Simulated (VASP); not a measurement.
# Y8As7 (a cell with a defect) in VASP: a series of runs, part 2 of 2

VASP 6.6.1.

**4. Single point, PBE**

INCAR

```
SYSTEM = Y8As7
  PREC = Accurate
  ENCUT = 520
  EDIFF = 1E-7
  ISMEAR = 0
  SIGMA = 0.1
  LREAL = Auto
  LASPH = .TRUE.
  NELM = 100
  ALGO = Fast
  ISIF = 2
  LWAVE = .FALSE.
  LCHARG = .FALSE.
  GGA = PE
  NBANDS = 74
```

KPOINTS

```
Automatic mesh
0
G
  2 2 2
  0 0 0
```

POSCAR

```
Y8As7
1.0
    0.0000000000      5.8482840000      5.8482840000
    5.8482840000      0.0000000000      5.8482840000
    5.8482840000      5.8482840000      0.0000000000
Y As
8 7
Direct
   -0.0028999105     -0.0037004872      0.0027904767
    0.0000723289     -0.0007198693      0.4998178953
   -0.0028866587      0.5022586112      0.0027809867
   -0.0028973456      0.5022590387      0.4968217173
    0.5030667970     -0.0037078398      0.0027915026
    0.5030718412     -0.0036978368      0.4968247096
    0.5000732694      0.4992781643     -0.0001820192
    0.5030720977      0.5022739149      0.4968179555
    0.2500824173      0.2492826956      0.2498060970
    0.7500806219     -0.2507184159      0.7498066954
    0.2500825883      0.7492873123      0.2498042161
    0.2500848112      0.7492939809      0.7497946406
    0.7500884875      0.2492921855      0.2498043016
    0.7500756632      0.2492942374      0.7498072084
    0.7500806219      0.7492868848      0.2498085763
```

Potentials or basis: VASP PAW PBE potentials, release 64 (Y_sv, As).

Run with:

```
$ cat potpaw_PBE.64/Y_sv/POTCAR potpaw_PBE.64/As/POTCAR > POTCAR
$ mpirun -np 1 vasp_std > vasp.out
```

OUTCAR:

```text
SYSTEM = Y8As7
   PREC = Accurate
   ENCUT = 520
   EDIFF = 1E-7
   ISMEAR = 0
   LREAL = Auto
   LASPH = .TRUE.
   NELM = 100
   ISIF = 2
   GGA = PE

 ion  position               nearest neighbor table
   1  0.997  0.996  0.003-  15 2.89  11 2.92  12 2.92  13 2.92  14 2.92   6 4.09   4 4.09   5 4.09
                             3 4.09   2 4.14   7 4.14   7 4.14   2 4.14   3 4.18   5 4.18   4 4.18
   2  0.000  0.999  0.500-  12 2.92  10 2.92  13 2.92  14 2.92  11 2.92   9 2.92   6 4.14   5 4.14
                             3 4.14   4 4.14   1 4.14   8 4.14   8 4.14   1 4.14   4 4.14   3 4.14
   3  0.997  0.502  0.003-  15 2.89  13 2.92   9 2.92  12 2.92  10 2.92   4 4.09   1 4.09   8 4.09
                             5 4.09   7 4.14   2 4.14   2 4.14   7 4.14   5 4.18   8 4.18   1 4.18
   4  0.997  0.502  0.497-  15 2.89  14 2.92   9 2.92  10 2.92  11 2.92   8 4.09   3 4.09   1 4.09
                             6 4.09   7 4.14   2 4.14   2 4.14   7 4.14   6 4.18   1 4.18   3 4.18
   5  0.503  0.996  0.003-  15 2.89  11 2.92  10 2.92   9 2.92  14 2.92   8 4.09   1 4.09   3 4.09
                             6 4.09   2 4.14   7 4.14   7 4.14   2 4.14   6 4.18   3 4.18   1 4.18
   6  0.503  0.996  0.497-  15 2.89  10 2.92  12 2.92  13 2.92   9 2.92   1 4.09   8 4.09   4 4.09
                             5 4.09   2 4.14   7 4.14   7 4.14   2 4.14   5 4.18   4 4.18   8 4.18
   7  0.500  0.499  1.000-   9 2.92  14 2.92  11 2.92  13 2.92  10 2.92  12 2.92   4 4.14   3 4.14
                             6 4.14   1 4.14   8 4.14   5 4.14   5 4.14   1 4.14   8 4.14   6 4.14
   8  0.503  0.502  0.497-  15 2.89  14 2.92  13 2.92  12 2.92  11 2.92   5 4.09   4 4.09   6 4.09
                             3 4.09   2 4.14   7 4.14   7 4.14   2 4.14   3 4.18   6 4.18   4 4.18
   9  0.250  0.249  0.250-   7 2.92   2 2.92   4 2.92   3 2.92   5 2.92   6 2.92
  10  0.750  0.749  0.750-   2 2.92   7 2.92   6 2.92   5 2.92   3 2.92   4 2.92
  11  0.250  0.749  0.250-   7 2.92   2 2.92   5 2.92   1 2.92   8 2.92   4 2.92
  12  0.250  0.749  0.750-   2 2.92   7 2.92   6 2.92   8 2.92   1 2.92   3 2.92
  13  0.750  0.249  0.250-   2 2.92   7 2.92   3 2.92   8 2.92   1 2.92   6 2.92
  14  0.750  0.249  0.750-   7 2.92   2 2.92   4 2.92   8 2.92   1 2.92   5 2.92
  15  0.750  0.749  0.250-   8 2.89   5 2.89   6 2.89   1 2.89   4 2.89   3 2.89

  LATTYP: Found a face centered cubic cell.
 ALAT       =    11.6965680000

  Lattice vectors:

[... 186 lines left out ...]
  free energy    TOTEN  =      -105.53648281 eV

  energy without entropy =     -105.50689327  energy(sigma->0) =     -105.52168804

 E-fermi :   3.8104     XC(G=0):  -9.6446

 val. band max:        3.6015772476   @ k =   0.0000   0.0000   0.0000
 cond. band min:       3.8744904519   @ k =   0.0000   0.5000   0.5000
 fundamental gap:      0.2729132043
 Fermi energy:         3.8104320988

 k-point     1 :       0.0000    0.0000    0.0000
  band No.  band energies     occupation
      1     -39.1676      2.00000
      2     -39.1604      2.00000
      3     -39.1603      2.00000
      4     -39.1603      2.00000
      5     -39.1567      2.00000
      6     -39.1566      2.00000
[... 597 lines left out ...]
     72       6.2573      0.00000
     73       6.4381      0.00000
 [bands above 73 left out]

------------------------ aborting loop because EDIFF is reached ----------------------------------------

  FORCE on cell =-STRESS in cart. coord.  units (eV):
  Direction    XX          YY          ZZ          XY          YZ          ZX
  --------------------------------------------------------------------------------------
  -------------------------------------------------------------------------------------
  Total       -3.9083611     -3.9238562     -3.9136727      0.0016292      0.0046846      0.0114726
  in kB      -15.6527231    -15.7147799    -15.6739957      0.0065247      0.0187615      0.0459471
  external PRESSURE =     -15.6804996 kB  Pullay stress =       0.0000000 kB

 VOLUME and BASIS-vectors are now :
 -----------------------------------------------------------------------------
  energy-cutoff  :      520.00
  volume of cell :      400.05
      direct lattice vectors                 reciprocal lattice vectors
     0.000000000  5.848284000  5.848284000    -0.085495164  0.085495164  0.085495164
     5.848284000  0.000000000  5.848284000     0.085495164 -0.085495164  0.085495164
     5.848284000  5.848284000  0.000000000     0.085495164  0.085495164 -0.085495164

 POSITION                                       TOTAL-FORCE (eV/Angst)
 -----------------------------------------------------------------------------------
      5.84296      5.84764     11.65797         0.001952     -0.000132      0.006546
      8.76715      2.92350      5.84450         0.002344     -0.000017      0.002661
      2.95361      5.84767      8.76875        -0.001616     -0.000131      0.002309
      5.84291      8.73689      8.76869         0.002433      0.004036      0.002273
      5.84292      2.95840      8.76868         0.002407     -0.004146      0.002493
      8.73223      5.84768      8.76876         0.006898     -0.000251      0.001945
      8.76714      8.77179      5.84449         0.002360     -0.000061      0.002726
      5.84297      5.84764      5.87955         0.002347     -0.000097     -0.002271
      2.91881      2.92349      2.92043        -0.002595      0.000132     -0.002665
      8.76709      8.77177      8.76870        -0.002572      0.000201     -0.002498
      5.84297      2.92348      5.84460        -0.002499      0.000110     -0.002759
      8.76710      5.84758      5.84465        -0.002440      0.000126     -0.002558
      2.91886      5.84766      5.84466        -0.002900     -0.000182     -0.003057
      5.84303      8.77174      5.84460        -0.003030      0.000343     -0.002782
      5.84299      5.84764      8.76873        -0.003091      0.000067     -0.002363
 -----------------------------------------------------------------------------------
    total drift:                               -0.034315     -0.000109     -0.033442

  FREE ENERGIE OF THE ION-ELECTRON SYSTEM (eV)
  ---------------------------------------------------
  free  energy   TOTEN  =      -105.5364828080 eV

  energy  without entropy=     -105.5068932738  energy(sigma->0) =     -105.52168804
```

stdout:

```text
POSCAR found type information on POSCAR Y As
 POSCAR found :  2 types and      15 ions
[... 28 lines left out ...]
 num prob  num prob  num prob  num prob  num prob  num prob  num prob  num prob  num prob  num prob  num prob  num prob  num prob  num prob  num prob  num prob  num prob  num prob  num prob  num prob  num prob WARNING in EDDRMM: call to ZHEGV failed, returncode =   8  4     38
 num prob  num prob  num prob  num prob  num prob  num prob  num prob  num prob  num prob  num prob  num prob  num prob  num prob  num prob  num prob  num prob  num prob  num prob  num prob  num prob  num prob  num prob  num prob  num prob  num prob  num prob  num prob  num prob  num
```

It took 16 min on 1 thread of AMD EPYC 9R45 (Zen 5), shared host; peak memory 0.66 GiB.

What came out:

- Free energy: -105.5365 eV
- Pressure: -1.6 GPa
- Largest force: 0.007 eV/Å
- Band gap on the k mesh: none (metal or under the smearing width)

Forces on the atoms (eV/Å):
```
Y    0.002  0.000  0.007
Y    0.002  0.000  0.003
Y   -0.002  0.000  0.002
Y    0.002  0.004  0.002
Y    0.002 -0.004  0.002
Y    0.007  0.000  0.002
Y    0.002  0.000  0.003
Y    0.002  0.000 -0.002
As  -0.003  0.000 -0.003
As  -0.003  0.000 -0.002
As  -0.002  0.000 -0.003
As  -0.002  0.000 -0.003
As  -0.003  0.000 -0.003
As  -0.003  0.000 -0.003
As  -0.003  0.000 -0.002
```

Levels at points of the mesh, in eV from the Fermi level:
```
           k point  band 59  band 60  band 61  band 62  band 63  band 64
(0.00, 0.00, 0.00)    -0.62    -0.62    -0.62    -0.21    -0.21    -0.21
(0.50, 0.00, 0.00)    -1.48    -1.48    -0.28     0.09     0.91     0.91
(0.00, 0.50, 0.00)    -1.48    -1.48    -0.28     0.09     0.91     0.91
(0.00, 0.00, 0.50)    -1.48    -1.48    -0.28     0.09     0.91     0.91
(0.50, 0.50, 0.50)    -1.48    -1.48    -0.28     0.09     0.91     0.91
(0.50, 0.50, 0.00)    -0.84    -0.84    -0.32     0.06     0.13     0.63
(0.00, 0.50, 0.50)    -0.84    -0.84    -0.32     0.06     0.13     0.63
(0.50, 0.00, 0.50)    -0.84    -0.84    -0.32     0.06     0.13     0.63
```

Caveat: the k mesh is coarse (spacing up to 0.47 Å⁻¹), so the values aren't converged.
